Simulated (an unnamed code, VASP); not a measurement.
# ZrO2 in two plane-wave programs, part 3 of 3

One calculation is typed for both programs; each brings its own data sets. How far apart do they land? The cell is taken from a series of runs on this material, whose earlier steps may have relaxed, scaled, displaced or heated it; both programs get it as it stands.

VASP 6.6.1 and the unnamed code.

So far: Set-up; VASP: zone-centre phonons, PBEsol.

## 3. The unnamed code: zone-centre phonons, PBEsol

Level of this step: the unnamed code beside VASP: Kohn-Sham DFT, plane waves, PBEsol (unnamed code).

The unnamed code runs on its PAW soft_1 files.

The same cell, functional and mesh now go to the unnamed code.

File input.yaml:

```yaml
crystal:
  lattice:
    - [4.8514280987, 0.0, 0.0]
    - [0.0, 4.8514280987, 0.0]
    - [0.0, 0.0, 3.2402961515]
  atoms:
    - { symbol: Zr, position: [0.0, 0.0, 0.0] }
    - { symbol: Zr, position: [0.5, 0.5, 0.5] }
    - { symbol: O, position: [0.6942847181, 0.3057152819, 0.0] }
    - { symbol: O, position: [0.1942847181, 0.1942847181, 0.5] }
    - { symbol: O, position: [0.8057152819, 0.8057152819, 0.5] }
    - { symbol: O, position: [0.3057152819, 0.6942847181, 0.0] }
kpoints:
  mp_grid: { grid: [4, 4, 6] }
hamiltonian:
  xc: pbesol
  pseudopotentials: { kind: paw, paw: { folder: soft_1 }, xc_functional: pbe }
scf:
  occupations: { method: fixed }
output:
  eigenvalues: true
basis:
  ecutwfc: 600.0
phonons:
  method: dfpt
  dielectric: true
  rigid_motions: translations
```

Run with:

```
$ dft run input.yaml --threads 4 --pin off --max-ram 16384MiB --backend cpu --events-out ev --progress --plain --runs-dir out
```

Numbers of over 12 decimals in the logs are rounded to 6 here.

Log:

```text
Engine: dft, aarch64-unknown-linux-gnu
Pseudopotentials: kind: paw
Pseudopotential: Zr, paw, valence charge 12, recommended cutoff 420 eV (normal), soft_1/Zr.paw
Pseudopotential: O, paw, valence charge 6, recommended cutoff 420 eV (normal), soft_1/O.paw
Functional definition: PBEsol
  exchange = pbesol_x
  correlation = pbesol_c
Crystal: 6 atoms, lattice volume = 76.265 Å³
Basis set: ecut = 600 eV, 2569 PW (Γ), exchange–correlation on 80×80×60 points (8 copies of the dense FFT grid, shifted against one another)
Bands: 30, of which v1, the nominal top of the filled ones, is band 24 counted from 1 (23 counted from 0)
Symmetry: 16 space group operations
k-points: 52 of 96 (irreducible under 1 space group operation, time reversal used)
Non-local potential: Zr, projectors of the file, l = 0: 3, l = 1: 2, l = 2: 2, l = 3: 1
Non-local potential: O, projectors of the file, l = 0: 2, l = 1: 2, l = 2: 1
PAW form: soft (Blöchl's): semilocal exchange-correlation on the pseudo side does not see the compensation charge
PAW frozen core: Zr, regenerated for the run's functional, and the local potential with it (the file was generated under x = pbe(κ = 0.804, μ = 0.219515), c = pbe(β = 0.066725))
PAW frozen core: O, regenerated for the run's functional, and the local potential with it (the file was generated under x = pbe(κ = 0.804, μ = 0.219515), c = pbe(β = 0.066725))
PAW one-centre angular grid: Zr, 590 points (default); XC on 64 Gauss nodes
PAW one-centre angular grid: O, 110 points (default); XC on 64 Gauss nodes
Initial density: superposition of atomic densities (chi_scale 0.1, normalization cell, long waves kept (reshape's long-wave potential 0.00 eV rms))
Initial wavefunctions: pseudopotential atomic-orbital guess
Functional: x = pbesol(κ = 0.804, μ = 0.123457), c = pbesol(β = 0.046)
SCF iter   1: F=—  HF=-10511.437695 eV  |F-HF|=—  |Δ(HF+E_count)|=         —  Δρ=5.15e-2  dr2=1.94e0  ethr=3.10e-3  ⟨swp⟩=4.4  Hψ=5888  notcnv=0  defer=110
preconditioner: auto → Resta (q_TF=auto, 2.526 Å⁻¹)  ε∞=4.0  [insulator: Δε(μ)=3.514 eV  Ē_g=16.321 eV  n_scr=18 (ndim 8)  ℏωp=28.2 eV  f_vac=0.000  ε∞_Penn≈4.0]
SCF iter   2: F=—  HF=-10511.231636 eV  |F-HF|=—  |Δ(HF+E_count)|=   2.06e-1  Δρ=3.05e-2  dr2=5.99e-1  ethr=3.10e-3  ⟨swp⟩=3.0  Hψ=2867  notcnv=0  defer=195
SCF iter   3: F=—  HF=-10511.197115 eV  |F-HF|=—  |Δ(HF+E_count)|=   3.45e-2  Δρ=1.55e-2  dr2=1.88e-1  ethr=1.25e-3  ⟨swp⟩=2.0  Hψ=2267  notcnv=0  defer=164
SCF iter   4: F=—  HF=-10511.161895 eV  |F-HF|=—  |Δ(HF+E_count)|=   3.52e-2  Δρ=3.07e-3  dr2=5.03e-3  ethr=3.92e-4  ⟨swp⟩=2.1  Hψ=2521  notcnv=0  defer=203
SCF iter   5: F=—  HF=-10511.165888 eV  |F-HF|=—  |Δ(HF+E_count)|=   3.99e-3  Δρ=4.77e-4  dr2=2.10e-4  ethr=1.05e-5  ⟨swp⟩=2.4  Hψ=2574  notcnv=0  defer=208
SCF iter   6: F=—  HF=-10511.166049 eV  |F-HF|=—  |Δ(HF+E_count)|=   1.61e-4  Δρ=1.12e-4  dr2=8.52e-6  ethr=4.38e-7  ⟨swp⟩=2.5  Hψ=2466  notcnv=0  defer=137
SCF iter   7: F=—  HF=-10511.166060 eV  |F-HF|=—  |Δ(HF+E_count)|=   1.08e-5  Δρ=1.92e-5  dr2=2.56e-7  ethr=1.78e-8  ⟨swp⟩=2.2  Hψ=2441  notcnv=0  defer=77
SCF iter   8: F=—  HF=-10511.166060 eV  |F-HF|=—  |Δ(HF+E_count)|=   1.49e-7  Δρ=3.51e-6  dr2=7.05e-9  ethr=5.34e-10  ⟨swp⟩=2.2  Hψ=2352  notcnv=0  defer=77
SCF iter   9: F=-10511.166060 eV  HF=-10511.166060 eV  |F-HF|=9.46e-11  |Δ(HF+E_count)|=   4.96e-9  Δρ=3.90e-7  dr2=6.89e-11  ethr=1.00e-12  ⟨swp⟩=10.7  Hψ=10541  notcnv=0
SCF 1 converged in 9 iterations: F = -10511.166060 eV  dr2 = 6.89e-11
  greatest PAW one-centre occupation: 0.996 electrons in one spin orbital (limit 2), on the Zr atom at site 1 (counted from 0), in its partial waves of l = 0
DFPT response loops at Γ: preconditioner auto → none (the input reference at scf.mixing.eps_inf says where Resta's filter doesn't serve); β = 0.50; Broyden in place of MSR1
── the response to a field inside a basis, on 4×4×6 k-points: an SCF that follows is theirs, and a resumed run solves both again ──
Bands: 25, of which v1, the nominal top of the filled ones, is band 24 counted from 1 (23 counted from 0)
k-points: 9 of 96
Initial density: handed on by an earlier stage of this run
Initial wavefunctions: pseudopotential atomic-orbital guess (no wavefunctions were taken with the density)
Eigensolver: Dense (9 Hₖ)
SCF iter   1: F=—  HF=-10511.154092 eV  |F-HF|=—  |Δ(HF+E_count)|=         —  Δρ=1.99e-4  dr2=3.36e-6  ethr=1.00e-1
preconditioner: auto → Resta (q_TF=auto, 2.526 Å⁻¹)  ε∞=4.4  [insulator: Δε(μ)=3.871 eV  Ē_g=15.252 eV  n_scr=18 (ndim 8)  ℏωp=28.2 eV  f_vac=0.016  ε∞_Penn≈4.4]
SCF iter   2: F=—  HF=-10511.154095 eV  |F-HF|=—  |Δ(HF+E_count)|=   2.98e-6  Δρ=1.05e-4  dr2=9.47e-7  ethr=7.00e-9
SCF iter   3: F=—  HF=-10511.154096 eV  |F-HF|=—  |Δ(HF+E_count)|=   1.31e-6  Δρ=1.35e-5  dr2=1.18e-7  ethr=1.97e-9
SCF iter   4: F=-10511.154096 eV  HF=-10511.154096 eV  |F-HF|=1.14e-9  |Δ(HF+E_count)|=   2.36e-8  Δρ=2.67e-6  dr2=2.47e-9  ethr=2.47e-10
SCF 1 converged in 4 iterations: F = -10511.154096 eV  dr2 = 2.47e-9
DFPT response loops at Γ: mixed as the last ones told, above
SCF converged after 9 iterations
Free energy (F): -10511.166060 eV
Harris-Foulkes:  -10511.166060 eV  (|F-HF|=9.46e-11)
Internal energy: -10511.166060 eV  (E = F + TS)
E sigma→0 (E₀):  -10511.166060 eV
Fermi energy:    9.000342 eV
--- Per-component energies (eV) ---
  E_band       = -251.405401
  E_kinetic    = 1306.339639
  E_local      = -2700.829101  (includes V_loc(G=0)·N_el)
  E_nonlocal   = 357.298979
  E_hartree    = 939.134786
  E_xc         = -592.231493
  E_vxc        = -730.313798  (∫ρ·V_xc dr)
  E_paw        = -6446.045164  (= ΣΔE_a)
  E_vpaw       = -362.171303  (= ΣTr[D̂ρ^β])
  E_aug_tail   = 0.000774  (compensation charges beyond the density's cutoff)
  E_ewald      = -3375.307073
  E_core_change = 0.472594  (= ΣΔE_core)
  E_smearing   = -0.000000  (= −TS)
  E_closure    = 0.000000  (closes the sum)
  Σ components = -10511.166060   (vs F -10511.166060, Δ=0.00e0)
--- Band table (eV; the first three rows and the last of 52) ---
  k-point 0: bands = [... 20 lower, 8.2605, 8.4696, 8.4696, 9.0003, 12.6112, 12.7766, 13.4389, 13.7219, ... 2 higher]
  k-point 1: bands = [... 20 lower, 7.5746, 8.1785, 8.1785, 8.7990, 13.0796, 13.2463, 13.2868, 13.7747, ... 2 higher]
  k-point 2: bands = [... 20 lower, 7.4077, 8.0580, 8.0707, 8.0707, 13.2974, 13.6111, 14.1361, 14.1361, ... 2 higher]
  k-point 51: bands = [... 20 lower, 7.8989, 7.8989, 8.5300, 8.5300, 13.4144, 13.4144, 14.2091, 14.2091, ... 2 higher]
--- Phonons (Γ-DFPT): 4 representative perturbations + reference, on 52 of 96 k-points (Σ response iterations 12) ---
  k mesh reduced under 1 symmetry operation, with k and −k counted as one. Each operation leaves every solved perturbation unchanged. A smaller set is not considered because the run solves the response to a homogeneous field
  ASR residual: 1.523e-4 → 0.000e0 eV/Å²; symmetrization residual: 6.713e-6 eV/Å²
  ASR residual per site (eV/Å²): 1.52e-4 1.52e-4 2.11e-5 2.11e-5 2.11e-5 2.11e-5
  Γ frequencies (cm⁻¹): 0.00 0.00 0.00 112.50 119.38 193.72 193.72 267.00 285.38 285.38 366.48 396.38 430.13 430.13 454.25 454.25 587.46 767.22
  ε∞ (high-frequency dielectric tensor):
        4.930485     0.000000     0.000000
        0.000000     4.930485     0.000000
        0.000000     0.000000     5.570201
  ε⁰ (static dielectric tensor: ions relaxed, cell fixed):
       36.542091    -0.000000     0.000000
       -0.000000    36.542091    -0.000000
        0.000000    -0.000000    37.986738
  ε⁰ − ε∞ (ionic part):
       31.611606    -0.000000     0.000000
       -0.000000    31.611606    -0.000000
        0.000000    -0.000000    32.416537
  softest optical mode at Γ: 112.50 cm⁻¹; the repairs (sum rule, projections) moved no ω² at Γ by more than (1.66 cm⁻¹)²
  Born effective charges Z* (e; rows j = field, columns β = displacement):
    site 0:
         5.56294   -0.69253    0.00000
        -0.69253    5.56294    0.00000
         0.00000    0.00000    6.51337
    site 1:
         5.56294    0.69253    0.00000
         0.69253    5.56294    0.00000
         0.00000    0.00000    6.51337
    site 2:
        -2.78147    1.46225    0.00000
         1.46225   -2.78147   -0.00000
        -0.00000   -0.00000   -3.25668
    site 3:
        -2.78147   -1.46225   -0.00000
        -1.46225   -2.78147   -0.00000
        -0.00000    0.00000   -3.25668
    site 4:
        -2.78147   -1.46225   -0.00000
        -1.46225   -2.78147   -0.00000
        -0.00000    0.00000   -3.25668
    site 5:
[...]
Z* charge neutrality: 1.078e-2 e pre-enforcement
  solved inside a basis spanned on kpoints, on 4×4×6 k-points, its susceptibility summed on 6×6×10: ε∞ is read to err by 2.0e-2, Z* by 4.2e-2 e (field_mesh: kpoints solves on kpoints); Z* is corrected for what the basis lacks
  optical modes at Γ without the LO–TO term, one row a degenerate level:
      ω (cm⁻¹)  modes    IR ((D/Å)²/amu)
[...]
optical modes at Γ + LO–TO along q̂ = [1.0000, 0.0000, 0.0000]:
      ω (cm⁻¹)  modes    IR ((D/Å)²/amu)
[...]
optical modes at Γ + LO–TO along q̂ = [0.0000, 1.0000, 0.0000]:
      ω (cm⁻¹)  modes    IR ((D/Å)²/amu)
[...]
optical modes at Γ + LO–TO along q̂ = [0.0000, 0.0000, 1.0000]:
      ω (cm⁻¹)  modes    IR ((D/Å)²/amu)
[...]
285.38      2             8.6820
        366.48      1             0.0000
        396.38      1             0.0000
        430.13      2            70.4868
        454.25      2             0.0000
        587.46      1             0.0000
        697.26      1            82.6346
        767.22      1             0.0000
```

Wall time 53 s (4 threads of Arm Neoverse V1, shared host); peak memory 1.2 GiB.

## 4. Differences

Known differences besides the potentials themselves: fixed occupations in the unnamed code, narrow Gaussian smearing in VASP; VASP's response is taken on the typed mesh, the unnamed code refines its own for the field response alone; the unnamed code makes its cores anew for this functional, VASP keeps those of its PBE data sets. Total energies have different zeros and are not compared.

Compared:

```
                                     quantity  unnamed  VASP  difference
                                        ε∞ xx    4.93   4.94     -0.22 %
                                        ε∞ yy    4.93   4.94     -0.22 %
                                        ε∞ zz    5.57   5.59     -0.32 %
Born charge of Zr1 (mean of the diagonal) (e)    5.88   5.88        0.00
 Born charge of O3 (mean of the diagonal) (e)   -2.94  -2.94        0.00
                        optical mode 1 (cm⁻¹)   112.5  109.5     +2.73 %
                        optical mode 2 (cm⁻¹)   119.4  120.9     -1.23 %
                   optical mode 3 to 4 (cm⁻¹)   193.7  196.3     -1.31 %
                        optical mode 5 (cm⁻¹)   267.0  273.2     -2.25 %
                   optical mode 6 to 7 (cm⁻¹)   285.4  288.2     -0.97 %
                        optical mode 8 (cm⁻¹)   366.5  365.9     +0.15 %
                        optical mode 9 (cm⁻¹)   396.4  401.2     -1.21 %
                 optical mode 10 to 11 (cm⁻¹)   430.1  435.9     -1.33 %
                 optical mode 12 to 13 (cm⁻¹)   454.2  458.0     -0.82 %
                       optical mode 14 (cm⁻¹)   587.5  592.4     -0.83 %
                       optical mode 15 (cm⁻¹)   767.2  769.6     -0.31 %
```

Modes are paired by rising frequency, not by their patterns, so a pair may set unlike modes beside each other; they are those without the splitting of longitudinal modes.

## 5. Summary of results

```yaml
r_m_s_difference_of_the_optical_zone_centre_modes_each_program_s_sorted_by_frequency_zone_centre_phonons_pbesol: 3.9 cm⁻¹
difference_in_optical_mode_1_zone_centre_phonons_pbesol: +2.7 %
```

**Reading.** The r.m.s. difference of the optical zone-centre modes, each program's sorted by frequency is 3.9 cm⁻¹ (zone-centre phonons, PBEsol). Among the rows given in per cent, the largest difference of the zone-centre phonons, PBEsol pair is in optical mode 1, +2.7 %. 1 further pair of this series is not shown here. Such differences can come from data sets, numerical settings and the points named under the comparisons, not from the functional's error against experiment.

[Lines on the potential files, build, host, timing and source positions are cut from VASP's logs without a mark.]

[Logs are printed without paths, hosts, clocks, repeated set-up lines and the standing remarks that a program may print on its own settings, such as how far it seeks lower states.]

[Hosts, paths, dates, database ids (printed as entryN), source tags and the programs' standing remarks are cut or masked in the printed files.]

[VASP runs that did not converge can be left out without a line of their own.]
